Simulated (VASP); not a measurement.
# YZn (Pm-3m) in VASP: notebook, part 2 of 2

VASP 6.6.1. The steps go on from the part before.

### 5 Relaxation of cell and atoms, PBEsol

This run uses another cell than the first one, of 22.56 Å³/atom, 1.033 times its volume.

The input, INCAR:

```
PREC = Accurate
ENCUT = 600
EDIFF = 1E-6
ISMEAR = -1
SIGMA = 0.1
LREAL = F
LASPH = T
NELM = 100
ALGO = Normal
ISIF = 3
LWAVE = F
LCHARG = F
GGA = PS
IBRION = 2
NSW = 100
EDIFFG = -0.002
```

The input, KPOINTS:

```
Automatic mesh
0
Gamma
  10 10 10
```

The input, POSCAR:

```
YZn
1.0
    3.5600000000      0.0000000000      0.0000000000
    0.0000000000      3.5600000000      0.0000000000
    0.0000000000      0.0000000000      3.5600000000
Y Zn
1 1
Direct
    0.0000000000      0.0000000000      0.0000000000
    0.5000000000      0.5000000000      0.5000000000
```

Potentials or basis: VASP PAW PBE potentials, release 64 (Y_sv, Zn).

Launch:

```bash
$ cat potpaw_PBE.64/Y_sv/POTCAR potpaw_PBE.64/Zn/POTCAR > POTCAR
$ mpirun -np 1 vasp_std > vasp.out
```

OUTCAR:

```text
PREC = Accurate
   ENCUT = 600
   EDIFF = 1E-6
   ISMEAR = -1
   LREAL = F
   LASPH = T
   NELM = 100
   ISIF = 3
   GGA = PS
   IBRION = 2
   NSW = 100
   EDIFFG = -0.002

 ion  position               nearest neighbor table
   1  0.000  0.000  0.000-   2 3.08   2 3.08   2 3.08   2 3.08   2 3.08   2 3.08   2 3.08   2 3.08

   2  0.500  0.500  0.500-   1 3.08   1 3.08   1 3.08   1 3.08   1 3.08   1 3.08   1 3.08   1 3.08

  LATTYP: Found a simple cubic cell.
 ALAT       =     3.5600000000

  Lattice vectors:

 A1 = (   3.5600000000,   0.0000000000,   0.0000000000)
 A2 = (   0.0000000000,   3.5600000000,   0.0000000000)
 A3 = (   0.0000000000,   0.0000000000,   3.5600000000)

Analysis of symmetry for initial positions (statically):
=====================================================================
 Subroutine PRICEL returns:
 Original cell was already a primitive cell.

 Routine SETGRP: Setting up the symmetry group for a
 simple cubic supercell.

 Subroutine GETGRP returns: Found 48 space group operations
 (whereof 48 operations were pure point group operations)
 out of a pool of 48 trial point group operations.

The static configuration has the point symmetry O_h .

Analysis of symmetry for dynamics (positions and initial velocities):
=====================================================================
 Subroutine PRICEL returns:
 Original cell was already a primitive cell.

[... 341 lines left out ...]
  ext. energy  EPLUGINS =         0.00000000
  ---------------------------------------------------
  free energy    TOTEN  =        -9.16296224 eV

  energy without entropy =       -9.09359404  energy(sigma->0) =       -9.12827814

 E-fermi :   3.2735     XC(G=0): -10.6811

 val. band max:        3.2733449012   @ k =   0.5000   0.4000   0.0000
 cond. band min:       3.2844777151   @ k =   0.2000   0.2000   0.2000
 fundamental gap:      0.0111328139
 Fermi energy:         3.2734518914

 k-point     1 :       0.0000    0.0000    0.0000
  band No.  band energies     occupation
      1     -39.2166      2.00000
      2     -19.0831      2.00000
      3     -19.0831      2.00000
      4     -19.0831      2.00000
      5      -3.9180      2.00000
      6      -3.8662      2.00000
      7      -3.8662      2.00000
      8      -3.6501      2.00000
      9      -3.6501      2.00000
     10      -3.6501      2.00000
     11       3.2109      1.30283
     12       3.2109      1.30283
     13       7.7415      0.00000
     14       7.7415      0.00000
[... 401 lines left out ...]
      2     -19.3397      2.00000
      3     -19.0964      2.00000
      4     -19.0924      2.00000
      5      -3.7918      2.00000
      6      -3.7198      2.00000
      7      -3.7028      2.00000
      8      -3.6802      2.00000
      9      -3.6504      2.00000
     10      -2.3364      2.00000
     11       2.1288      1.99998
     12       3.5524      0.11583
     13       5.0238      0.00000
     14       5.1116      0.00000
     15       7.1374      0.00000

 [... further k-points ...]

------------------------ aborting loop because EDIFF is reached ----------------------------------------

  FORCE on cell =-STRESS in cart. coord.  units (eV):
  Direction    XX          YY          ZZ          XY          YZ          ZX
  --------------------------------------------------------------------------------------
  -------------------------------------------------------------------------------------
  Total        0.0039455      0.0039455      0.0039455     -0.0000000     -0.0000000     -0.0000000
  in kB        0.1448744      0.1448744      0.1448744     -0.0000000     -0.0000000     -0.0000000
  external PRESSURE =       0.1448744 kB  Pullay stress =       0.0000000 kB
[... 17 lines left out ...]
  FREE ENERGIE OF THE ION-ELECTRON SYSTEM (eV)
  ---------------------------------------------------
  free  energy   TOTEN  =        -9.1629622429 eV

  energy  without entropy=       -9.0935940367  energy(sigma->0) =       -9.12827814

 reached required accuracy - stopping structural energy minimisation
```

Run time: 2.1 min. Hardware: 1 thread of Oxide Virtual Turin-like, shared host; peak memory 0.19 GiB.

What came out:

- Free energy: -9.1630 eV
- Relaxed volume: 21.82 Å³/atom
- Relaxed cell: a = 3.521 Å, b = 3.521 Å, c = 3.521 Å, α = 90.00°, β = 90.00°, γ = 90.00°
- Space group after relaxing (to 0.05 Å): Pm-3m (No. 221)
- Energy gained by relaxing: 5.0 meV/atom
- Ionic steps: 11
- Pressure after relaxing: 0.0 GPa

Step by step:
| step | energy change (eV) | largest force (eV/Å) | pressure (GPa) | volume (Å³) |
| --- | --- | --- | --- | --- |
| 1 | 0.0000 | 0.0000 | -2.09 | 45.12 |
| 2 | -0.0092 | 0.0000 | 0.63 | 43.23 |
| 3 | -0.0100 | 0.0000 | -0.03 | 43.63 |
| 4 | -0.0100 | 0.0000 | 0.06 | 43.60 |
| 5 | -0.0100 | 0.0000 | -0.03 | 43.65 |
| 6 | -0.0100 | 0.0000 | 0.03 | 43.63 |
| 7 | -0.0100 | 0.0000 | -0.02 | 43.64 |
| 8 | -0.0100 | 0.0000 | -0.02 | 43.63 |
| 9 | -0.0100 | 0.0000 | 0.04 | 43.63 |
| 10 | -0.0100 | 0.0000 | -0.01 | 43.63 |
| 11 | -0.0100 | 0.0000 | 0.01 | 43.63 |

Final structure:
```xyz
2
Lattice="3.5205 0.0000 0.0000 0.0000 3.5205 0.0000 0.0000 0.0000 3.5205" Properties=species:S:1:pos:R:3 pbc="T T T"
Y     0.0000    0.0000    0.0000
Zn    1.7603    1.7603    1.7603
```

Levels at points of the mesh, in eV from the Fermi level:
| k point | band 8 | band 9 | band 10 | band 11 | band 12 | band 13 | band 14 | band 15 |
| --- | --- | --- | --- | --- | --- | --- | --- | --- |
| (0.00, 0.00, 0.00) | -6.92 | -6.92 | -6.92 | -0.06 | -0.06 | 4.47 | 4.47 | 4.47 |
| (0.50, 0.00, 0.00) | -6.94 | -6.90 | -4.08 | -3.46 | 0.39 | 1.45 | 1.45 | 4.60 |
| (0.50, 0.50, 0.00) | -7.02 | -6.77 | -4.04 | -0.13 | -0.13 | 0.20 | 2.91 | 2.91 |
| (0.50, 0.50, 0.50) | -6.77 | -6.77 | -1.99 | -1.99 | -1.99 | -0.40 | 5.45 | 5.45 |

Caveat: the PAW data sets were made with another functional, which shifts forces and pressure a little.

### 6 Single point, PBEsol, non-collinear spin, zero start, spin-orbit coupling

The input, INCAR:

```
SYSTEM = YZn
PREC = Accurate ; ENCUT = 520
EDIFF = 1E-6 ; ISMEAR = -1
SIGMA = 0.1 ; LREAL = .FALSE.
LASPH = .TRUE. ; NELM = 150
ALGO = Normal ; ISIF = 2
LWAVE = .FALSE. ; LCHARG = .FALSE.
MAGMOM = 0 0 0 0 0 0 ; LORBIT = 11
LSORBIT = .TRUE. ; GGA_COMPAT = .FALSE.
LORBMOM = .TRUE. ; LMAXMIX = 4
GGA = PS ; NBANDS = 35
```

The input, KPOINTS:

```
regular mesh
0
G
  10 10 10
  0 0 0
```

The input, POSCAR:

```
YZn
1.0
    3.5218384756      0.0000000000      0.0000000000
    0.0000000000      3.5218384756      0.0000000000
    0.0000000000      0.0000000000      3.5218384756
Y Zn
1 1
Direct
    0.0000000000      0.0000000000      0.0000000000
    0.5000000000      0.5000000000      0.5000000000
```

Potentials or basis: VASP PAW PBE potentials, release 64 (Y_sv, Zn).

Launch:

```bash
$ cat potpaw_PBE.64/Y_sv/POTCAR potpaw_PBE.64/Zn/POTCAR > POTCAR
$ mpirun -np 1 vasp_ncl > vasp.out
```

Wall time 2.1 min (1 thread of Oxide Virtual Turin-like, shared host); peak memory 0.3 GiB.

Results (log left out):

* Free energy: -9.2163 eV
* Pressure: -0.1 GPa
* Net moment: 0.00 μB per cell
* Valence electrons inside the program's atomic spheres: Y 9.58; Zn 10.81

Moments on the atoms (μB; x, y, z):
```
Y   0.00 0.00 0.00
Zn  0.00 0.00 0.00
```

Caveat: the PAW data sets were made with another functional, which shifts forces and pressure a little.

### 7 The runs side by side

```tsv
task	spin	cell	cutoff (eV)	gap on the mesh (eV)	pressure (GPa)
single point	off	a = 3.522 Å, 2 atoms	520	none	-0.1
relaxation of cell and atoms	off	relaxed from a = 3.560 Å, 2 atoms	600	none	0.0
single point	non-collinear, zero start, SOC	a = 3.522 Å, 2 atoms	520	-	-0.1
```

Alike in all rows: level PBEsol; potentials or basis VASP PAW PBE potentials, release 64 (Y_sv, Zn); k mesh 10 × 10 × 10; smearing fermi-dirac 0.1 eV.

Caveats: the PAW data sets were made with another functional, which shifts forces and pressure a little.

Total energies depend on the potentials used, so only differences within one code and one set of settings carry meaning.
